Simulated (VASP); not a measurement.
# Ba2IrO4 (I4/mmm) in VASP: single point with LDA

Aim: the single point of Ba2IrO4 with LDA.

All numbers are computed with VASP 6.6.1; they aren't measurements. Logs are shortened: lines on timing, memory, paths and dates and some standing lists are left out, and cuts for length are marked.

## 1. The cell of the first run

The structure is tetragonal, space group I4/mmm (No. 139). The conventional cell has a = 4.033 Å, b = 4.033 Å, c = 13.437 Å, α = 90.00°, β = 90.00°, γ = 90.00°. Within 3.6 Å of Ba (site symmetry 4mm) lie 9 O at 2.70 to 2.85 Å and 4 Ir at 3.45 Å. Ir (site symmetry 4/mmm) has 6 O at 2.02 to 2.07 Å within 2.7 Å. O (site symmetry mmm) has 2 Ir at 2.02 Å and 4 Ba at 2.80 Å and 8 O at 2.85 to 2.89 Å within 2.9 Å. O (site symmetry 4mm) has 1 Ir at 2.07 Å and 1 Ba at 2.70 Å within 2.7 Å.

## 2. Single point, LDA

Input file INCAR:

```
PREC = Accurate
ENCUT = 520
EDIFF = 1E-6
ISMEAR = 0
SIGMA = 0.08
LREAL = False
LASPH = True
NELM = 60
ALGO = Normal
ISIF = 2
LWAVE = False
LCHARG = False
GGA = CA
NBANDS = 36
```

Input file KPOINTS:

```
regular mesh
0
Gamma
  8 8 8
```

Input file POSCAR:

```
Ba2IrO4
1.0
   -2.0165396500      2.0165396500     -6.7183826500
    2.0165396500     -2.0165396500     -6.7183826500
   -2.0165396500     -2.0165396500      6.7183826500
Ba Ir O
2 1 4
Direct
    0.3549068800      0.3549068800      0.0000000000
    0.6450931200      0.6450931200      0.0000000000
    0.0000000000      0.0000000000      0.0000000000
    0.5000000000      0.0000000000      0.5000000000
    0.1542058400      0.1542058400      0.0000000000
    0.8457941600      0.8457941600      0.0000000000
    0.0000000000      0.5000000000      0.5000000000
```

Potentials or basis: VASP PAW LDA potentials, release 64 (Ba_sv, Ir, O).

On the command line:

```console
> cat potpaw_LDA.64/Ba_sv/POTCAR potpaw_LDA.64/Ir/POTCAR potpaw_LDA.64/O/POTCAR > POTCAR
> mpirun -np 1 vasp_std > vasp.out
```

OUTCAR:

```text
PREC = Accurate
   ENCUT = 520
   EDIFF = 1E-6
   ISMEAR = 0
   LREAL = False
   LASPH = True
   NELM = 60
   ISIF = 2
   GGA = CA

 ion  position               nearest neighbor table
   1  0.355  0.355  0.000-   5 2.70   4 2.80   7 2.80   4 2.80   7 2.80   6 2.85   6 2.85   6 2.85
                             6 2.85   3 3.45   3 3.45   3 3.45   3 3.45   2 3.90   2 4.01   2 4.01
   2  0.645  0.645  0.000-   6 2.70   4 2.80   7 2.80   4 2.80   7 2.80   5 2.85   5 2.85   5 2.85
                             5 2.85   3 3.45   3 3.45   3 3.45   3 3.45   1 3.90   1 4.01   1 4.01
   3  0.000  0.000  0.000-   4 2.02   7 2.02   7 2.02   4 2.02   6 2.07   5 2.07   2 3.45   1 3.45
                             2 3.45   1 3.45   2 3.45   1 3.45   2 3.45   1 3.45
   4  0.500  0.000  0.500-   3 2.02   3 2.02   1 2.80   2 2.80   1 2.80   2 2.80
   5  0.154  0.154  0.000-   3 2.07   1 2.70   2 2.85   2 2.85   2 2.85   2 2.85
   6  0.846  0.846  0.000-   3 2.07   2 2.70   1 2.85   1 2.85   1 2.85   1 2.85
   7  0.000  0.500  0.500-   3 2.02   3 2.02   2 2.80   1 2.80   1 2.80   2 2.80

  LATTYP: Found a body centered tetragonal cell.
 ALAT       =     4.0330793000
 C/A-ratio  =     3.3316392514

  Lattice vectors:

 A1 = (  -2.0165396500,   2.0165396500,  -6.7183826500)
 A2 = (   2.0165396500,  -2.0165396500,  -6.7183826500)
 A3 = (  -2.0165396500,  -2.0165396500,   6.7183826500)

Analysis of symmetry for initial positions (statically):
=====================================================================
 Subroutine PRICEL returns:
 Original cell was already a primitive cell.

 Routine SETGRP: Setting up the symmetry group for a
 body centered tetragonal supercell.

 Subroutine GETGRP returns: Found 16 space group operations
 (whereof 16 operations were pure point group operations)
 out of a pool of 16 trial point group operations.

The static configuration has the point symmetry D_4h.

Analysis of symmetry for dynamics (positions and initial velocities):
=====================================================================
 Subroutine PRICEL returns:
 Original cell was already a primitive cell.

 Routine SETGRP: Setting up the symmetry group for a
 body centered tetragonal supercell.

 Subroutine GETGRP returns: Found 16 space group operations
 (whereof 16 operations were pure point group operations)
 out of a pool of 16 trial point group operations.

The dynamic configuration has the point symmetry D_4h.

 Subroutine INISYM returns: Found 16 space group operations
 (whereof 16 operations are pure point group operations),
 and found     1 'primitive' translations

[... 111 lines left out ...]
   ISYM   =      2    0-nonsym 1-usesym 2-fastsym
   POTIM  = 0.5000    time-step for ionic-motion
   TEBEG  =    0.0;   TEEND  =   0.0 temperature during run
   PSTRESS=    0.0 pullay stress
   NELECT =      53.0000    total number of electrons
   NUPDOWN=      -1.0000    fix difference up-down
   EMIN   =  10.00;   EMAX   =-10.00  energy-range for DOS
   EFERMI =   0.00;   METHOD = LEGACY
   ISMEAR =     0;   SIGMA  =   0.08  broadening in eV -4-tet -1-fermi 0-gaus
   EFERMI_NEDOS =   21; number of points for ismear=-14 and -15
   IALGO  =     38    algorithm
   IMIX   =      4    mixing-type and parameters
     AMIX     =   0.40;   BMIX     =  1.00
     AMIX_MAG =   1.60;   BMIX_MAG =  1.00
  volume/ion in A,a.u.               =      15.61       105.35
  Fermi-wavevector in a.u.,A,eV,Ry     =   1.286236  2.430634 22.509524  1.654403
  Thomas-Fermi vector in A             =   2.418323
   LORBIT       =      0    0 simple, 1 ext, 2 COOP (PROOUT), +10 PAW based schemes
   GGA     = CA    functional components
   LHFCALC =     F    Hartree Fock is set to
   AEXX    =    0.0000 exact exchange contribution
   IVDW    =     0    specifies the selected vdW correction
   LEPSILON=     F    determine dielectric tensor
   LRPA    =     F    only Hartree local field effects (RPA)
 non-spin polarized calculation
 Gauss-broadening in eV      SIGMA  =   0.08
  energy-cutoff  :      520.00
  volume of cell :      109.28
 maximum number of plane-waves:      2977
   NGX = 27   NGY = 27   NGZ = 27

 number of electron      52.9999998 magnetization

 Free energy of the ion-electron system (eV)
  ---------------------------------------------------
  ext. energy  EPLUGINS =         0.00000000
  ---------------------------------------------------
  free energy    TOTEN  =       -51.51848249 eV

  energy without entropy =      -51.50522241  energy(sigma->0) =      -51.51185245

 E-fermi :   3.9772     XC(G=0): -11.1206

 val. band max:        3.9543476670   @ k =  -0.2500   0.3750   0.1250
 cond. band min:       3.9790126235   @ k =  -0.3750   0.3750   0.1250
 fundamental gap:      0.0246649565
 Fermi energy:         3.9771776261

 k-point     1 :       0.0000    0.0000    0.0000
  band No.  band energies     occupation
      1     -22.6515      2.00000
      2     -22.4341      2.00000
      3     -15.2805      2.00000
      4     -14.5165      2.00000
      5     -13.0830      2.00000
      6     -12.8109      2.00000
[... 925 lines left out ...]
     35      10.6163      0.00000
     36      10.7292      0.00000

 [... further k-points ...]

------------------------ aborting loop because EDIFF is reached ----------------------------------------

  FORCE on cell =-STRESS in cart. coord.  units (eV):
  Direction    XX          YY          ZZ          XY          YZ          ZX
  --------------------------------------------------------------------------------------
  -------------------------------------------------------------------------------------
  Total       -4.4840289     -4.4840289     -4.8624882      0.0000000      0.0000000      0.0000000
  in kB      -65.7416687    -65.7416687    -71.2903729      0.0000000      0.0000000      0.0000000
  external PRESSURE =     -67.5912368 kB  Pullay stress =       0.0000000 kB

 VOLUME and BASIS-vectors are now :
 -----------------------------------------------------------------------------
  energy-cutoff  :      520.00
  volume of cell :      109.28
      direct lattice vectors                 reciprocal lattice vectors
    -2.016539650  2.016539650 -6.718382650    -0.247949501  0.000000000 -0.074422674
     2.016539650 -2.016539650 -6.718382650     0.000000000 -0.247949501 -0.074422674
    -2.016539650 -2.016539650  6.718382650    -0.247949501 -0.247949501  0.000000000

 POSITION                                       TOTAL-FORCE (eV/Angst)
 -----------------------------------------------------------------------------------
      0.00000      0.00000     -4.76880         0.000000      0.000000     -0.140110
      0.00000      0.00000     -8.66796         0.000000      0.000000      0.140110
      0.00000      0.00000      0.00000         0.000000      0.000000     -0.000000
     -2.01654      0.00000      0.00000         0.000000      0.000000     -0.000000
      0.00000      0.00000     -2.07203        -0.000000     -0.000000      0.256611
      0.00000      0.00000    -11.36474        -0.000000     -0.000000     -0.256611
      0.00000     -2.01654      0.00000         0.000000      0.000000     -0.000000
 -----------------------------------------------------------------------------------
    total drift:                               -0.000000      0.000000      0.000000

  FREE ENERGIE OF THE ION-ELECTRON SYSTEM (eV)
  ---------------------------------------------------
  free  energy   TOTEN  =       -51.5184824874 eV

  energy  without entropy=      -51.5052224098  energy(sigma->0) =      -51.51185245
```

Wall time 8.6 min (1 thread of AMD EPYC 7R43 (Zen 3), shared host); peak memory 0.4 GiB.

What came out:

```yaml
Free_energy: -51.5185 eV
Pressure: -6.8 GPa
Largest_force: 0.257 eV/Å
Band_gap_on_the_k_mesh: zero (an odd number of electrons rules out a gap without spin polarisation)
```

Forces on the atoms (eV/Å):
```
Ba   0.000  0.000 -0.140
Ba   0.000  0.000  0.140
Ir   0.000  0.000  0.000
O    0.000  0.000  0.000
O    0.000  0.000  0.257
O    0.000  0.000 -0.257
O    0.000  0.000  0.000
```

Caveat: the cell stands under tension; spin-orbit coupling is left out, which moves the levels of the heavy elements; an odd number of electrons without spin polarisation forces a metal; a magnetic or distorted state may lie lower.
